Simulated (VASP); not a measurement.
# A slab model of a single sheet of CdI2, part 2 of 3

Wanted: how a single sheet of CdI2 relaxes, and what it costs to take an electron out.

VASP 6.6.1; PBEsol; plane waves and PAW (I, Cd).

So far. Step 2 (Relaxing the slab): The run ended after 5 ionic steps, 0.023 eV below its first step, once the forces on the free atoms met EDIFFG = -0.03.

**3. Potential and states of the slab**

A static run writes the electrostatic potential without exchange and correlation (LVHAR), which is flat in the vacuum and gives the level to count from. The dipole correction cancels the field that unlike faces would set up across the vacuum.

INCAR

```
SYSTEM = CdI2
PREC = Normal
ENCUT = 300
EDIFF = 1E-06
NELM = 120
ISMEAR = 0
SIGMA = 0.05
LREAL = .FALSE.
ALGO = Fast
GGA = PS
NBANDS = 26
LORBIT = 11
LWAVE = .TRUE.
LCHARG = .TRUE.
IDIPOL = 3
LDIPOL = .TRUE.
DIPOL = 0.5 0.5 0.5
LVHAR = .TRUE.
LVACPOTAV = .TRUE.
LELF = .TRUE.
NEDOS = 1500
```

POSCAR

```
CdI2
1.0
    4.3463284610      0.0000000000      0.0000000000
   -2.1731642310      3.7640308610      0.0000000000
    0.0000000000      0.0000000000     18.4438929012
I Cd
2 1
Direct
    0.3333333330      0.6666666670      0.5895768949
    0.6666666670      0.3333333330      0.4104000062
    0.0000000000      0.0000000000      0.5000037559
```

KPOINTS

```
Automatic mesh
0
Gamma
6 6 1
0 0 0
```

KPOINTS_OPT

```
Line mode
14
Line-mode
Reciprocal
  0.00000000   0.00000000   0.00000000 GAMMA
  0.50000000   0.00000000   0.00000000 M

  0.50000000   0.00000000   0.00000000 M
  0.33333333   0.33333333   0.00000000 K

  0.33333333   0.33333333   0.00000000 K
  0.00000000   0.00000000   0.00000000 GAMMA
```

Potentials, in the order of the species: I and Cd (PBE family, release 64).

Command:

```bash
mpirun -np 2 vasp_std
```

The log of the run:

```text
[banner, memory and clock lines left out]
running    2 mpi-ranks, on    1 nodes
 distrk:  each k-point on    2 cores,    1 groups
 distr:  one band on    1 cores,    2 groups

 POSCAR found type information on POSCAR I Cd
 POSCAR found :  2 types and       3 ions
 [... a notice as in an earlier step ...]

 LDA part: xc-table for (Slater+PW92), standard interpolation
 POSCAR, INCAR and KPOINTS ok, starting setup
 FFT: planning ... GRIDC
 FFT: planning ... GRID_SOFT
 FFT: planning ... GRID
 WAVECAR not read
 entering main loop
       N       E                     dE             d eps       ncg     rms          rms(c)
DAV:   1     0.146692311251E+03    0.14669E+03   -0.66741E+03   364   0.480E+02
DAV:   2     0.609849192503E+01   -0.14059E+03   -0.13522E+03   474   0.141E+02
DAV:   3    -0.633259691613E+01   -0.12431E+02   -0.12366E+02   454   0.448E+01
DAV:   4    -0.667389438700E+01   -0.34130E+00   -0.34123E+00   472   0.737E+00
DAV:   5    -0.667763558360E+01   -0.37412E-02   -0.37411E-02   430   0.869E-01    0.602E+00
RMM:   6    -0.635745603481E+01    0.32018E+00   -0.46302E-01   379   0.301E+00    0.503E+00
RMM:   7    -0.632307754868E+01    0.34378E-01   -0.13366E-01   430   0.127E+00    0.160E+00
RMM:   8    -0.631963037923E+01    0.34472E-02   -0.11006E-02   429   0.644E-01    0.255E-01
RMM:   9    -0.631950004258E+01    0.13034E-03   -0.17438E-03   442   0.191E-01    0.601E-02
RMM:  10    -0.631962376546E+01   -0.12372E-03   -0.24636E-04   476   0.778E-02    0.244E-02
RMM:  11    -0.631968957986E+01   -0.65814E-04   -0.39288E-05   486   0.326E-02    0.162E-02
RMM:  12    -0.631977881243E+01   -0.89233E-04   -0.99287E-06   444   0.144E-02    0.616E-03
RMM:  13    -0.631982102346E+01   -0.42211E-04   -0.46971E-06   432   0.803E-03    0.361E-03
RMM:  14    -0.631987125128E+01   -0.50228E-04   -0.51552E-06   454   0.643E-03    0.494E-03
RMM:  15    -0.631988574380E+01   -0.14493E-04   -0.19222E-06   434   0.387E-03    0.284E-03
RMM:  16    -0.631988664187E+01   -0.89807E-06   -0.21173E-07   368   0.168E-03
|                                                                             |
|           W    W    AA    RRRRR   N    N  II  N    N   GGGG   !!!           |
|           W    W   A  A   R    R  NN   N  II  NN   N  G    G  !!!           |
|           W    W  A    A  R    R  N N  N  II  N N  N  G       !!!           |
|           W WW W  AAAAAA  RRRRR   N  N N  II  N  N N  G  GGG   !            |
|           WW  WW  A    A  R   R   N   NN  II  N   NN  G    G                |
|           W    W  A    A  R    R  N    N  II  N    N   GGGG   !!!           |
|                                                                             |
|     Did not find any points to average over, which means that no vacuum     |
|     field-free region was found. Please increase the size of  your cell     |
|     in the dimension of the dipole correction to obtain accurate            |
|     workfunction values.                                                    |
|                                                                             |

   1 F= -.63198866E+01 E0= -.63198866E+01  d E =-.325029E-11
 Start KPOINTS_OPT (optional k-point list driver)
k-point batch [1-7\42]
       N       E                     dE             ncg
DAV:   1    -0.479967431836E+03   -0.10175E+04      364
DAV:   2    -0.146614588533E+04   -0.98618E+03      494
DAV:   3    -0.155152560724E+04   -0.85380E+02      466
DAV:   4    -0.155385708925E+04   -0.23315E+01      488
DAV:   5    -0.155388293965E+04   -0.25850E-01      462
DAV:   6    -0.155388373907E+04   -0.79942E-03      518
DAV:   7    -0.155388375364E+04   -0.14572E-04      446
DAV:   8    -0.155388375425E+04   -0.60632E-06      392
[...]
k-point batch [36-42\42]
       N       E                     dE             ncg
DAV:   1    -0.590440362723E+03   -0.12571E+04      404
DAV:   2    -0.148270769228E+04   -0.89227E+03      494
DAV:   3    -0.155546179625E+04   -0.72754E+02      450
DAV:   4    -0.155735779503E+04   -0.18960E+01      476
DAV:   5    -0.155737852392E+04   -0.20729E-01      462
DAV:   6    -0.155737913463E+04   -0.61071E-03      510
DAV:   7    -0.155737914531E+04   -0.10683E-04      462
DAV:   8    -0.155737914575E+04   -0.44201E-06      350
 writing wavefunctions
```

It took 26 s on 2 MPI ranks of AMD EPYC 7R43, shared host; peak memory 0.26 GiB; 50 s of CPU time.

OUTCAR, selected parts (step 3):

```text
The static configuration has the point symmetry C_3v.

 Found      7 irreducible k-points:

   k-points           NKPTS =      7   k-points in BZ     NKDIM =      7   number of bands    NBANDS=     26

   NELECT =      26.0000    total number of electrons

 dipolmoment           0.000000      0.000000     -0.000104 electrons x Angstroem

 E-fermi :  -3.3386

 k-point     1 :       0.0000    0.0000    0.0000
  band No.  band energies     occupation
    ...
      9      -4.1272      2.00000
     10      -3.8729      2.00000
     11      -3.8729      2.00000
     12      -3.6035      2.00000
     13      -3.6035      2.00000
     14      -0.7915      0.00000
     15       0.7892      0.00000
     16       2.5383      0.00000
     17       2.5383      0.00000
     18       2.5550      0.00000
    ...

 k-point     2 :       0.1667   -0.0000    0.0000
  band No.  band energies     occupation
    ...
      9      -4.7881      2.00000
     10      -4.2271      2.00000
     11      -4.1789      2.00000
     12      -4.0278      2.00000
     13      -3.5682      2.00000
     14      -0.2977      0.00000
     15       1.4474      0.00000
     16       2.2012      0.00000
     17       2.7808      0.00000
     18       2.9579      0.00000
    ...

  Total       -0.9463732     -0.9463732     -0.0011609      0.0000000      0.0000000     -0.0000000
  in kB       -5.0251001     -5.0251001     -0.0061640      0.0000000      0.0000000     -0.0000000
  external PRESSURE =      -3.3521214 kB  Pullay stress =       0.0000000 kB

 POSITION                                       TOTAL-FORCE (eV/Angst)
 -----------------------------------------------------------------------------------
     -0.00000      2.50935     10.87409        -0.000000     -0.000000     -0.001916
      2.17316      1.25468      7.56937         0.000000      0.000000      0.003462
      0.00000      0.00000      9.22202         0.000000     -0.000000     -0.001546
 -----------------------------------------------------------------------------------
    total drift:                               -0.000000      0.000000     -0.000009

  FREE ENERGIE OF THE ION-ELECTRON SYSTEM (eV)
  ---------------------------------------------------
  free  energy   TOTEN  =        -6.3198866419 eV

  energy  without entropy=       -6.3198866419  energy(sigma->0) =       -6.31988664

 vacuum level on the upper side and lower side of the slab         2.914         2.915

 total charge
# of ion       s       p       d       tot
------------------------------------------
    1        1.512   2.758   0.013   4.282
    2        1.512   2.757   0.013   4.282
    3        0.385   0.238   9.543  10.167
--------------------------------------------------
tot          3.409   5.753   9.569  18.730

[... 6 parts as in an earlier step ...]

[... 6 further parts left out ...]
```

Numbers from this step:

* electronic cycles: 16
* Fermi energy: -3.339 eV
* least gap on mesh and path: 2.541 eV
* least direct gap on mesh and path: 2.669 eV
* dipole moment: 0, 0, -1.04e-4 e·Å
* vacuum levels: 2.914, 2.915 eV
* ionisation potentials of the upper and lower face: 6.481, 6.482 eV
* electron affinities of the upper and lower face: 3.940, 3.941 eV

The electronic bands at the labelled points (eV, zero at the valence-band top; v1 is the highest filled band, c1 the lowest empty one):

```tsv
point	v4	v3	v2	v1	c1	c2	c3	c4
Γ	-0.31	-0.31	-0.04	-0.04	2.77	4.36	6.10	6.10
0.46 of the way	-0.94	-0.86	-0.40	-0.02	3.25	5.11	6.19	6.48
M	-1.36	-1.29	-0.29	-0.13	2.54	5.15	6.46	6.62
0.46 of the way	-1.78	-1.38	-0.40	-0.26	2.95	5.85	6.53	6.81
K	-2.22	-1.82	-0.40	-0.40	3.26	6.40	6.40	7.61
0.46 of the way	-1.66	-0.82	-0.51	-0.19	3.32	5.85	6.04	6.55
Γ	-0.31	-0.31	-0.04	-0.04	2.77	4.36	6.10	6.10
```

Of the projections kept (I, Cd), the largest for each band there; the rest of the weight can lie on other orbitals:

```tsv
point	v4	v3	v2	v1	c1	c2	c3	c4
Γ	I 0.96	I 0.96	I 0.92	I 0.92	I 0.51	Cd 0.51	Cd 0.63	Cd 0.63
M	I 0.91	I 0.94	I 0.93	I 0.92	Cd 0.58	I 0.61	I 0.74	I 0.55
K	I 0.87	I 0.90	I 0.93	I 0.93	I 0.50	I 0.62	I 0.62	I 0.55
Γ	I 0.96	I 0.96	I 0.92	I 0.92	I 0.51	Cd 0.51	Cd 0.63	Cd 0.63
```

The density of states has structure finer than the step of the table below, so its rows give means over 1 eV, whole bins alone (the curve runs from -12.0 to 10.5 eV). Peaks (eV: height): total -11.2: 23.7, -7.1: 46.8, -0.5: 13.7, 6.4: 13.8; I s -11.7: 2.44, -11.2: 17.2; I p -1.8: 4.84, -1.3: 4.75, -0.5: 7.22, -0.2: 5.91; Cd s -3.6: 1.34, 2.9: 0.981, 3.1: 2.14, 3.3: 1.56; Cd p 5.8: 0.764, 5.9: 1.04, 6.4: 1.43, 7.0: 1.21.

The density of states by energy, zero at the valence-band top; means over each step; values in states/eV/cell:

```tsv
energy (eV)	total	I s	I p	Cd s	Cd p	Cd d
-11	3.47	2.51	0.00379	0.00803	0.0123	0.0687
-10	0	0	0	0	0	0
-9	0	0	0	0	0	0
-8	0	0	0	0	0	0
-7	10.1	0.0707	0.0658	0.00147	0.00109	9.28
-6	0	0	0	0	0	0
-5	0	0	0	0	0	0
-4	0.927	0.0109	0.246	0.174	7.6e-5	0.0128
-3	1.33	0.0527	0.394	0.179	0.0122	0.0139
-2	2.59	0.0117	1.07	0.00515	0.106	0.0349
-1	3.36	0.0103	1.65	0.00397	0.0960	0.0463
0	3.83	0.00126	2.10	0.00147	0.0105	0.133
1	0	0	0	0	0	0
2	0.0217	2.4e-4	0.00368	0.00620	0	2.0e-4
3	1.98	0.0400	0.468	0.565	0.00722	0.00911
4	0.0572	0.00495	8.0e-5	3.3e-5	0.00768	0
5	0.831	0.0556	0.0295	0.00203	0.0980	7.0e-4
6	3.93	0.105	0.239	0.00650	0.385	0.0197
7	4.16	0.0178	0.236	0.00589	0.383	0.0479
8	4.54	0.0138	0.245	0.00907	0.0978	0.0468
9	4.95	0.0181	0.324	0.0243	0.0715	0.0706
10	4.73	0.0155	0.137	0.0153	0.0896	0.0439
```

Zero at the Fermi level. The planar average of the electrostatic potential by height:

```tsv
height (Å)	planar average of the electrostatic potential (eV)
0.0	6.26
0.5	6.26
1.0	6.26
1.5	6.26
2.0	6.26
2.5	6.26
3.0	6.26
3.5	6.26
4.0	6.26
4.5	6.25
5.0	6.24
5.5	6.15
6.0	5.78
6.5	4.21
7.0	-3.15
7.5	-9.55
8.0	-6.79
8.5	-0.669
9.0	-0.0750
9.5	-0.0634
10.0	-1.11
10.5	-7.52
11.0	-9.21
11.5	-2.06
12.0	4.54
12.5	5.85
13.0	6.17
13.5	6.24
14.0	6.25
14.5	6.26
15.0	6.26
15.5	6.26
16.0	6.26
16.5	6.26
17.0	6.26
17.5	6.26
18.0	6.26
```

Density of states in the PAW spheres, an atom over height of the layer and energy from the Fermi level.

Values in states/eV, 22 rows by 3 columns, each cell a mean:
```
0.00 0.00 0.00
0.00 0.00 0.00
0.12 0.02 0.12
1.36 0.20 1.35
2.03 0.27 2.03
1.64 0.25 1.64
0.36 0.06 0.36
0.60 0.12 0.60
1.29 0.24 1.29
0.39 0.10 0.39
0.84 0.22 0.84
0.15 0.04 0.15
0.59 0.16 0.59
0.34 0.09 0.34
0.05 0.03 0.05
0.33 0.34 0.33
0.34 0.43 0.35
0.46 0.65 0.46
0.04 0.05 0.04
0.00 0.00 0.00
0.00 0.00 0.00
0.00 0.00 0.00
```
Columns: height of the layer (Å) from 7.6 to 10.9; rows upwards: energy from the Fermi level (eV) from -4.9 to 0.5.

ELF in the ca plane at fractional y = 0.000, with atoms of Cd within 0.2 Å of it. It is the smooth field of the valence electrons, not physical close to the nuclei.

Values, 6 rows by 16 columns, each cell a mean:
```
0.00 0.00 0.00 0.00 0.01 0.05 0.10 0.17 0.16 0.12 0.03 0.00 0.00 0.00 0.00 0.00
0.00 0.00 0.00 0.00 0.12 0.25 0.50 0.25 0.22 0.49 0.37 0.15 0.00 0.00 0.00 0.00
0.00 0.00 0.00 0.00 0.13 0.53 0.78 0.44 0.34 0.77 0.61 0.16 0.00 0.00 0.00 0.00
0.00 0.00 0.00 0.00 0.12 0.55 0.75 0.42 0.35 0.73 0.58 0.21 0.00 0.00 0.00 0.00
0.00 0.00 0.00 0.00 0.01 0.19 0.31 0.20 0.19 0.31 0.19 0.12 0.00 0.00 0.00 0.00
0.00 0.00 0.00 0.00 0.00 0.05 0.08 0.15 0.12 0.10 0.04 0.01 0.00 0.00 0.00 0.00
```
Columns run along c (18.4 Å), rows up along a (4.3 Å). Atoms in or near the plane, at fractional coordinates: Cd at (0.50, 0.00).

Electrostatic potential energy in the ca plane at fractional y = 0.000, with atoms of Cd within 0.2 Å of it. With pseudopotentials it is smooth inside the atoms' cores, unlike the true potential.

Values in eV, 6 rows by 16 columns, each cell a mean:
```
  3   3   3   3   3   3   1 -10 -12   0   3   3   3   3   3   3
  3   3   3   3   3   2   0  -3  -4   0   2   3   3   3   3   3
  3   3   3   3   3   2  -3   0   0  -3   1   3   3   3   3   3
  3   3   3   3   3   2  -2   0   0  -2   1   3   3   3   3   3
  3   3   3   3   3   2   1  -5  -7   0   2   3   3   3   3   3
  3   3   3   3   3   3   1 -11 -12  -1   3   3   3   3   3   3
```
Columns run along c (18.4 Å; values clipped at the 3rd and 97th percentile), rows up along a (4.3 Å). Atoms in or near the plane, at fractional coordinates: Cd at (0.50, 0.00).

Valence density in the ca plane at fractional y = 0.000, with atoms of Cd within 0.2 Å of it. It is the smooth field of the valence electrons, not physical close to the nuclei.

Ten steps, logarithmic in the rise over the least value, from '0' (0.0 e/Å³) to '9' (8.1 e/Å³), each cell a mean:
```
00000000000000000013689741000000000000000000
00000000000000000112466531100000000000000000
00000000000000001122223222110000000000000000
00000000000000011222211122221000000000000000
00000000000000012332211123321000000000000000
00000000000000012232211123321000000000000000
00000000000000001222222222211000000000000000
00000000000000000112344321110000000000000000
00000000000000000012578631100000000000000000
00000000000000000013699841000000000000000000
```
Columns run along c (18.4 Å), rows up along a (4.3 Å). Atoms in or near the plane, at fractional coordinates: Cd at (0.50, 0.00).

The density of states holds every band computed, so its fall toward the upper end of the range is no gap.

The map of layer states is cut here 0.5 eV above the Fermi level, so it leaves out the states above that, and it starts at -5 eV, leaving out a taller peak below that would set the scale.

The vacuum level lies 6.48 eV above the highest filled level at the upper face; both faces agree, as the slab has next to no dipole.

The program found no field-free point at its default tolerance, but its printed level agrees with the flat part of the planar average.

**4. Tunnelling image, filled states within 1 eV**

A partial density over this window, at constant height above the top atom, is the Tersoff-Hamann picture of a tunnelling image.

INCAR

```
SYSTEM = CdI2
PREC = Normal
ENCUT = 300
EDIFF = 1E-05
NELM = 120
ISMEAR = 0
SIGMA = 0.05
LREAL = .FALSE.
ALGO = Fast
GGA = PS
NBANDS = 26
LWAVE = .FALSE.
LCHARG = .FALSE.
ISTART = 1
LPARD = .TRUE.
NBMOD = -2
EINT = -4.567 -3.547
LSEPB = .FALSE.
LSEPK = .FALSE.
```

POSCAR is that of step 3.

KPOINTS is that of step 3.

The run starts from files that an earlier step left in the folder.

Command:

```bash
mpirun -np 2 vasp_std
```

The log of the run:

```text
[banner, memory and clock lines left out]
running    2 mpi-ranks, on    1 nodes
 distrk:  each k-point on    2 cores,    1 groups
 distr:  one band on    1 cores,    2 groups

 POSCAR found type information on POSCAR I Cd
 POSCAR found :  2 types and       3 ions
|                                                                             |
|               ----> ADVICE to this user running VASP <----                  |
|                                                                             |
|     You enforced a specific xc type in the INCAR file but a different       |
|     [... a line on the potential file left out ...]
|     I HOPE YOU KNOW WHAT YOU ARE DOING!                                     |
|                                                                             |

 LDA part: xc-table for (Slater+PW92), standard interpolation
 found WAVECAR, reading the header
 POSCAR, INCAR and KPOINTS ok, starting setup
 FFT: planning ... GRIDC
 FFT: planning ... GRID_SOFT
 FFT: planning ... GRID
 reading WAVECAR
 the WAVECAR file was read successfully
Calculating partial charge density.
NDMOD =  -2
Energy range energy from INCAR:   -4.567  -3.547
No KPOINTS given: use all of them.

*****************************************************
* Parameters from pardens
*****************************************************

NBMOD is set to  -2
Selected energy range (EINT)   -4.5670  -3.5470
Selected all k-points to calculate charge density.
k-point no.    1; bands inside the range    5
   9  10  11  12  13
k-point no.    2; bands inside the range    4
  10  11  12  13
k-point no.    3; bands inside the range    2
  12  13
k-point no.    4; bands inside the range    2
  12  13
k-point no.    5; bands inside the range    3
  11  12  13
k-point no.    6; bands inside the range    2
  12  13
k-point no.    7; bands inside the range    2
  12  13
Finished calculating partial charge density.
VASP will stop now.
```

Wall time 1.6 s (2 MPI ranks).

From OUTCAR (step 4):

```text
The static configuration has the point symmetry C_3v.

 Found      7 irreducible k-points:

   NELECT =      26.0000    total number of electrons

[... 8 parts as in an earlier step ...]
```

Local density of states in the window along a and b. Constant height, 2.5 Å above the top atom.

Values in units of 1e-3 e/Å³, 12 rows by 16 columns, each cell a mean:
```
0.3 0.3 0.5 0.7 0.9 1.1 1.3 1.4 1.4 1.2 1.0 0.8 0.6 0.4 0.3 0.2
0.4 0.5 0.8 1.1 1.5 1.8 2.0 2.0 1.8 1.5 1.2 0.8 0.6 0.4 0.3 0.3
0.6 0.8 1.2 1.7 2.1 2.4 2.5 2.4 2.1 1.6 1.2 0.8 0.5 0.4 0.3 0.4
0.8 1.2 1.7 2.2 2.6 2.8 2.8 2.5 2.0 1.5 1.0 0.7 0.4 0.4 0.4 0.5
1.0 1.5 2.0 2.4 2.7 2.8 2.5 2.1 1.6 1.1 0.8 0.5 0.4 0.4 0.5 0.7
1.2 1.6 2.0 2.3 2.4 2.3 1.9 1.5 1.1 0.8 0.5 0.4 0.3 0.4 0.5 0.8
1.1 1.4 1.7 1.8 1.8 1.6 1.3 1.0 0.7 0.5 0.3 0.3 0.3 0.4 0.6 0.8
0.9 1.1 1.2 1.2 1.1 1.0 0.8 0.6 0.4 0.3 0.2 0.2 0.3 0.4 0.5 0.7
0.7 0.7 0.8 0.7 0.7 0.6 0.4 0.4 0.3 0.3 0.2 0.3 0.3 0.4 0.4 0.6
0.4 0.5 0.5 0.4 0.4 0.4 0.3 0.3 0.3 0.3 0.3 0.3 0.3 0.3 0.4 0.4
0.3 0.3 0.3 0.3 0.3 0.4 0.5 0.5 0.5 0.5 0.5 0.5 0.4 0.4 0.3 0.3
0.2 0.3 0.3 0.4 0.5 0.7 0.8 0.9 0.9 0.9 0.8 0.6 0.5 0.4 0.3 0.2
```
Columns: along a (fractional) from 0 to 0.972; rows upwards: along b (fractional) from 0 to 0.972.

(Part 2 of 3 ends here.)

[Lines on the potential files, build, host, timing and source positions are cut from VASP's logs without a mark.]

[Logs are printed without paths, hosts, clocks, repeated set-up lines and the standing remarks that a program may print on its own settings, such as how far it seeks lower states.]

[Hosts, paths, dates, database ids (printed as entryN), source tags and the programs' standing remarks are cut or masked in the printed files.]

[In band tables of VASP the shares of atoms and orbitals are scaled to a sum of 1 inside the atoms' spheres.]

[Runs that stopped without an error message from VASP are left out.]
